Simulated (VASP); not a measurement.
# Which native defect does ZrC form most easily?, part 2 of 6

Which native defect is cheapest in ZrC, and how does that change with the growth condition? The start is a cell from a database of measured crystal structures.

VASP 6.6.1, plane waves and PAW; the level of theory is named at each step.

Still holding for the runs below: The k-mesh is coarse for a metal.

So far. Step 2 (The host at zero pressure): The run ended after 3 ionic steps, 0.026 eV below its first step, once forces and stress met EDIFFG = -0.02.

The database entry behind the starting cell differs from later determinations by our own check (an axis about 0.7 % long against later determinations), so it need not match the best structure at ambient conditions.

### Step 3. The supercell without the defect

Level of this step: PBEsol; plane waves and PAW (Zr_sv, C) (VASP).

System of this step: ZrC. The cell holds 54 atoms: 27 Zr and 27 C. Its edges and angles: a = 9.910 Å, b = 9.910 Å, c = 9.910 Å, α = 60.0°, β = 60.0°, γ = 60.0°. It derives from ZrC.

The same cell, mesh and cutoff without the defect give the energy to subtract and, in a gapped host, the band edges to count from, so that most errors cancel.

INCAR

```
SYSTEM = ZrC
PREC = Normal
ENCUT = 400
EDIFF = 1E-05
NELM = 120
ISMEAR = 1
SIGMA = 0.2
LREAL = Auto
ALGO = Fast
GGA = PS
NBANDS = 256
LASPH = .TRUE.
LORBIT = 11
LWAVE = .FALSE.
LCHARG = .FALSE.
KPAR = 4
NCORE = 2
```

POSCAR

```
ZrC
1.0
    0.0000000000      7.0072393374      7.0072393374
    7.0072393374      0.0000000000      7.0072393374
    7.0072393374      7.0072393374      0.0000000000
Zr C
27 27
Direct
    0.1666666667      0.1666666667      0.1666666667
    0.1666666667      0.1666666667      0.5000000000
    0.1666666667      0.1666666667      0.8333333333
    0.1666666667      0.5000000000      0.1666666667
    0.1666666667      0.5000000000      0.5000000000
    0.1666666667      0.5000000000      0.8333333333
    0.1666666667      0.8333333333      0.1666666667
    0.1666666667      0.8333333333      0.5000000000
    0.1666666667      0.8333333333      0.8333333333
    0.5000000000      0.1666666667      0.1666666667
    0.5000000000      0.1666666667      0.5000000000
    0.5000000000      0.1666666667      0.8333333333
    0.5000000000      0.5000000000      0.1666666667
    0.5000000000      0.5000000000      0.5000000000
    0.5000000000      0.5000000000      0.8333333333
    0.5000000000      0.8333333333      0.1666666667
    0.5000000000      0.8333333333      0.5000000000
    0.5000000000      0.8333333333      0.8333333333
    0.8333333333      0.1666666667      0.1666666667
    0.8333333333      0.1666666667      0.5000000000
    0.8333333333      0.1666666667      0.8333333333
    0.8333333333      0.5000000000      0.1666666667
    0.8333333333      0.5000000000      0.5000000000
    0.8333333333      0.5000000000      0.8333333333
    0.8333333333      0.8333333333      0.1666666667
    0.8333333333      0.8333333333      0.5000000000
    0.8333333333      0.8333333333      0.8333333333
    0.0000000000      0.0000000000      0.0000000000
    0.0000000000      0.0000000000      0.3333333333
    0.0000000000      0.0000000000      0.6666666667
    0.0000000000      0.3333333333      0.0000000000
    0.0000000000      0.3333333333      0.3333333333
    0.0000000000      0.3333333333      0.6666666667
    0.0000000000      0.6666666667      0.0000000000
    0.0000000000      0.6666666667      0.3333333333
    0.0000000000      0.6666666667      0.6666666667
    0.3333333333      0.0000000000      0.0000000000
    0.3333333333      0.0000000000      0.3333333333
    0.3333333333      0.0000000000      0.6666666667
    0.3333333333      0.3333333333      0.0000000000
    0.3333333333      0.3333333333      0.3333333333
    0.3333333333      0.3333333333      0.6666666667
    0.3333333333      0.6666666667      0.0000000000
    0.3333333333      0.6666666667      0.3333333333
    0.3333333333      0.6666666667      0.6666666667
    0.6666666667      0.0000000000      0.0000000000
    0.6666666667      0.0000000000      0.3333333333
    0.6666666667      0.0000000000      0.6666666667
    0.6666666667      0.3333333333      0.0000000000
    0.6666666667      0.3333333333      0.3333333333
    0.6666666667      0.3333333333      0.6666666667
    0.6666666667      0.6666666667      0.0000000000
    0.6666666667      0.6666666667      0.3333333333
    0.6666666667      0.6666666667      0.6666666667
```

KPOINTS

```
Automatic mesh
0
Gamma
3 3 3
0 0 0
```

PAW data sets: Zr_sv and C (PBE family, release 64).

Launch:

```bash
> mpirun -np 8 vasp_std
```

Log:

```text
[banner, memory and clock lines left out]
running    8 mpi-ranks, on    1 nodes
 distrk:  each k-point on    2 cores,    4 groups
 distr:  one band on    2 cores,    1 groups

 POSCAR found type information on POSCAR ZrC
 POSCAR found :  2 types and      54 ions
 [... a notice as in an earlier step ...]

 LDA part: xc-table for (Slater+PW92), standard interpolation
 POSCAR, INCAR and KPOINTS ok, starting setup
 FFT: planning ... GRIDC
 FFT: planning ... GRID_SOFT
 FFT: planning ... GRID
 WAVECAR not read
 entering main loop
       N       E                     dE             d eps       ncg     rms          rms(c)
DAV:   1     0.380671950146E+04    0.38067E+04   -0.19679E+05  2048   0.141E+03
DAV:   2    -0.190083231113E+03   -0.39968E+04   -0.38572E+04  2328   0.453E+02
DAV:   3    -0.605844947851E+03   -0.41576E+03   -0.40477E+03  3000   0.117E+02
DAV:   4    -0.639431656442E+03   -0.33587E+02   -0.33522E+02  2936   0.288E+01
DAV:   5    -0.641681852885E+03   -0.22502E+01   -0.22500E+01  2840   0.643E+00    0.112E+02
RMM:   6    -0.552220167705E+03    0.89462E+02   -0.45902E+02  2433   0.274E+01    0.526E+01
RMM:   7    -0.555145134876E+03   -0.29250E+01   -0.56721E+01  2835   0.108E+01    0.218E+01
RMM:   8    -0.555195962472E+03   -0.50828E-01   -0.86735E+00  3009   0.422E+00    0.292E+00
RMM:   9    -0.555505117240E+03   -0.30915E+00   -0.39084E+00  3287   0.215E+00    0.201E+00
RMM:  10    -0.555544728140E+03   -0.39611E-01   -0.10514E+00  2814   0.163E+00    0.920E-01
RMM:  11    -0.555572617829E+03   -0.27890E-01   -0.41869E-01  3117   0.834E-01    0.829E-01
RMM:  12    -0.555585634922E+03   -0.13017E-01   -0.13214E-01  3541   0.431E-01    0.824E-01
RMM:  13    -0.555592013498E+03   -0.63786E-02   -0.51743E-02  3720   0.268E-01    0.126E+00
RMM:  14    -0.555589246755E+03    0.27667E-02   -0.16053E-02  3291   0.277E-01    0.610E-01
RMM:  15    -0.555588684690E+03    0.56206E-03   -0.10196E-02  3453   0.189E-01    0.261E-01
RMM:  16    -0.555588845851E+03   -0.16116E-03   -0.38272E-03  3501   0.103E-01    0.197E-01
RMM:  17    -0.555589038843E+03   -0.19299E-03   -0.16431E-03  3495   0.645E-02    0.251E-01
RMM:  18    -0.555589140706E+03   -0.10186E-03   -0.96530E-04  3171   0.345E-02    0.193E-01
WARNING in EDDRMM: call to ZHEGV failed, returncode =   8  4     40
RMM:  19    -0.555589129044E+03    0.11662E-04   -0.65402E-04  2893   0.371E-02    0.817E-02
RMM:  20    -0.555589144547E+03   -0.15503E-04   -0.47064E-04  2781   0.268E-02    0.318E-02
RMM:  21    -0.555589170459E+03   -0.25912E-04   -0.37744E-04  2173   0.172E-02    0.124E-02
RMM:  22    -0.555589191786E+03   -0.21327E-04   -0.29399E-04  2030   0.141E-02    0.409E-03
RMM:  23    -0.555589211826E+03   -0.20040E-04   -0.24896E-04  1778   0.105E-02    0.241E-03
WARNING in EDDRMM: call to ZHEGV failed, returncode =   8  4     37
RMM:  24    -0.555589227304E+03   -0.15478E-04   -0.18707E-04  1467   0.865E-03    0.248E-03
RMM:  25    -0.555589241799E+03   -0.14495E-04   -0.18037E-04  1378   0.776E-03    0.145E-03
RMM:  26    -0.555589252631E+03   -0.10832E-04   -0.13692E-04  1227   0.694E-03    0.131E-03
RMM:  27    -0.555589264123E+03   -0.11493E-04   -0.14059E-04  1359   0.649E-03    0.205E-03
RMM:  28    -0.555589272249E+03   -0.81258E-05   -0.10454E-04  1093   0.585E-03    0.281E-03
RMM:  29    -0.555589280992E+03   -0.87425E-05   -0.10938E-04  1135   0.555E-03    0.340E-03
WARNING in EDDRMM: call to ZHEGV failed, returncode =   6  3    228
RMM:  30    -0.555589287091E+03   -0.60994E-05   -0.78322E-05   957   0.507E-03
   1 F= -.55558929E+03 E0= -.55559737E+03  d E =0.242548E-01
```

The job ended after 1.9 min (8 MPI ranks of AMD EPYC 7R43, shared host; peak memory 2.5 GiB).

From OUTCAR (step 3):

```text
  LATTYP: Found a face centered cubic cell.
 ALAT       =    14.0144786748

The static configuration has the point symmetry O_h .

 Found      4 irreducible k-points:

   k-points           NKPTS =      4   k-points in BZ     NKDIM =      4   number of bands    NBANDS=    256

   dimension x,y,z NGX =    48 NGY =   48 NGZ =   48
   dimension x,y,z NGXF=    96 NGYF=   96 NGZF=   96

   ENCUT  =  400.0 eV  29.40 Ry    5.42 a.u.  16.16 16.16 16.16*2*pi/ulx,y,z

   NELECT =     432.0000    total number of electrons

 E-fermi :   9.7021

 k-point     1 :       0.0000    0.0000    0.0000
  band No.  band energies     occupation
    ...
    215       9.4616      2.07076
    216       9.4616      2.07076
    217       9.4616      2.07076
    218       9.4616      2.07076
    219       9.4616      2.07076
    220      10.6680     -0.00000
    221      10.6688     -0.00000
    222      10.6688     -0.00000
    223      10.7710     -0.00000
    224      10.7710     -0.00000
    ...

 k-point     2 :       0.3333    0.0000    0.0000
  band No.  band energies     occupation
    ...
    212       9.0982      2.00017
    213       9.0986      2.00017
    214       9.1442      2.00058
    215       9.4801      2.06618
    216       9.4805      2.06599
    217       9.9875     -0.06148
    218       9.9878     -0.06135
    219       9.9878     -0.06135
    220      10.0752     -0.02406
    221      10.0754     -0.02401
    ...

  Total       -4.4647443     -4.4647443     -4.4647443     -0.0000000      0.0000000     -0.0000000
  in kB      -10.3952831    -10.3952831    -10.3952831     -0.0000000      0.0000000     -0.0000000
  external PRESSURE =     -10.3952831 kB  Pullay stress =       0.0000000 kB

  energy-cutoff  :      400.00
  volume of cell :      688.13
      direct lattice vectors                 reciprocal lattice vectors
     0.000000000  7.007239337  7.007239337    -0.071354777  0.071354777  0.071354777
     7.007239337  0.000000000  7.007239337     0.071354777 -0.071354777  0.071354777
     7.007239337  7.007239337  0.000000000     0.071354777  0.071354777 -0.071354777

 POSITION                                       TOTAL-FORCE (eV/Angst)
 -----------------------------------------------------------------------------------
      2.33575      2.33575      2.33575        -0.000000      0.000000      0.000000
      4.67149      4.67149      2.33575        -0.000000     -0.000000      0.000000
      7.00724      7.00724      2.33575         0.000000     -0.000000      0.000000
      4.67149      2.33575      4.67149         0.000000      0.000000     -0.000000
      7.00724      4.67149      4.67149         0.000000      0.000000     -0.000000
      9.34299      7.00724      4.67149        -0.000000     -0.000000      0.000000
      7.00724      2.33575      7.00724         0.000000      0.000000      0.000000
      9.34299      4.67149      7.00724        -0.000000      0.000000     -0.000000
     11.67873      7.00724      7.00724         0.000000     -0.000000     -0.000000
      2.33575      4.67149      4.67149        -0.000000     -0.000000      0.000000
      4.67149      7.00724      4.67149        -0.000000     -0.000000      0.000000
      7.00724      9.34299      4.67149         0.000000     -0.000000      0.000000
      4.67149      4.67149      7.00724         0.000000      0.000000     -0.000000
      7.00724      7.00724      7.00724         0.000000      0.000000      0.000000
      9.34299      9.34299      7.00724        -0.000000     -0.000000      0.000000
      7.00724      4.67149      9.34299        -0.000000      0.000000     -0.000000
      9.34299      7.00724      9.34299        -0.000000      0.000000     -0.000000
     11.67873      9.34299      9.34299         0.000000      0.000000      0.000000
      2.33575      7.00724      7.00724        -0.000000     -0.000000      0.000000
      4.67149      9.34299      7.00724        -0.000000     -0.000000      0.000000
      7.00724     11.67873      7.00724         0.000000      0.000000     -0.000000
      4.67149      7.00724      9.34299        -0.000000     -0.000000     -0.000000
      7.00724      9.34299      9.34299         0.000000     -0.000000     -0.000000
      9.34299     11.67873      9.34299        -0.000000      0.000000     -0.000000
      7.00724      7.00724     11.67873        -0.000000      0.000000      0.000000
      9.34299      9.34299     11.67873         0.000000      0.000000      0.000000
     11.67873     11.67873     11.67873         0.000000      0.000000      0.000000
      0.00000      0.00000      0.00000         0.000000      0.000000     -0.000000
      2.33575      2.33575      0.00000         0.000000      0.000000     -0.000000
      4.67149      4.67149      0.00000        -0.000000      0.000000     -0.000000
      2.33575      0.00000      2.33575         0.000000     -0.000000     -0.000000
      4.67149      2.33575      2.33575        -0.000000     -0.000000     -0.000000
      7.00724      4.67149      2.33575         0.000000      0.000000     -0.000000
      4.67149      0.00000      4.67149         0.000000      0.000000     -0.000000
      7.00724      2.33575      4.67149        -0.000000      0.000000     -0.000000
      9.34299      4.67149      4.67149         0.000000     -0.000000     -0.000000
      0.00000      2.33575      2.33575        -0.000000      0.000000     -0.000000
      2.33575      4.67149      2.33575        -0.000000      0.000000     -0.000000
[...]
-----------------------------------------------------------------------------------
    total drift:                               -0.000000     -0.000000     -0.000000

  FREE ENERGIE OF THE ION-ELECTRON SYSTEM (eV)
  ---------------------------------------------------
  free  energy   TOTEN  =      -555.5892870911 eV

  energy  without entropy=     -555.6135418944  energy(sigma->0) =     -555.59737203

 total charge
# of ion       s       p       d       tot
------------------------------------------
    1        2.180   6.045   1.665   9.890
    2        2.180   6.045   1.665   9.890
    3        2.180   6.045   1.665   9.890
    4        2.180   6.045   1.665   9.890
    5        2.180   6.045   1.665   9.890
    6        2.180   6.045   1.665   9.890
    7        2.180   6.045   1.665   9.890
    8        2.180   6.045   1.665   9.890
    9        2.180   6.045   1.665   9.890
   10        2.180   6.045   1.665   9.890
   11        2.180   6.045   1.665   9.890
   12        2.180   6.045   1.665   9.890
   13        2.180   6.045   1.665   9.890
   14        2.180   6.045   1.665   9.890
   15        2.180   6.045   1.665   9.890
   16        2.180   6.045   1.665   9.890
   17        2.180   6.045   1.665   9.890
   18        2.180   6.045   1.665   9.890
   19        2.180   6.045   1.665   9.890
   20        2.180   6.045   1.665   9.890
   21        2.180   6.045   1.665   9.890
   22        2.180   6.045   1.665   9.890
   23        2.180   6.045   1.665   9.890
   24        2.180   6.045   1.665   9.890
   25        2.180   6.045   1.665   9.890
   26        2.180   6.045   1.665   9.890
   27        2.180   6.045   1.665   9.890
   28        0.884   1.475   0.000   2.359
   29        0.884   1.475   0.000   2.359
   30        0.884   1.475   0.000   2.359
   31        0.884   1.475   0.000   2.359
   32        0.884   1.475   0.000   2.359
   33        0.884   1.475   0.000   2.359
   34        0.884   1.475   0.000   2.359
   35        0.884   1.475   0.000   2.359
   36        0.884   1.475   0.000   2.359
   37        0.884   1.475   0.000   2.359
[...]
--------------------------------------------------
tot         82.736 203.042  44.953 330.731

[... 1 part as in an earlier step ...]

[... 5 further parts left out ...]
```

This step gave:

```
electronic cycles       : 30
electrons               : 432
free energy (TOTEN)     : -555.5893 eV
energy at zero smearing : -555.5974 eV
Fermi energy            : 9.702 eV
```

At this cutoff and mesh the cell shows a pressure of -1.0 GPa, where the relaxation had removed it: an error of the smaller basis, which host and defect cells share.

The host is treated as a metal, as its relaxation found a gap under 0.3 eV or none, and only the neutral defect is run.

[end of part 2 of 6]

[Lines on the potential files, build, host, timing and source positions are cut from VASP's logs without a mark.]

[Logs are printed without paths, hosts, clocks, repeated set-up lines and the standing remarks that a program may print on its own settings, such as how far it seeks lower states.]

[Hosts, paths, dates, database ids (printed as entryN), source tags and the programs' standing remarks are cut or masked in the printed files.]

[Runs that stopped without an error message from VASP are left out.]

[In band tables of VASP the shares of atoms and orbitals are scaled to a sum of 1 inside the atoms' spheres.]
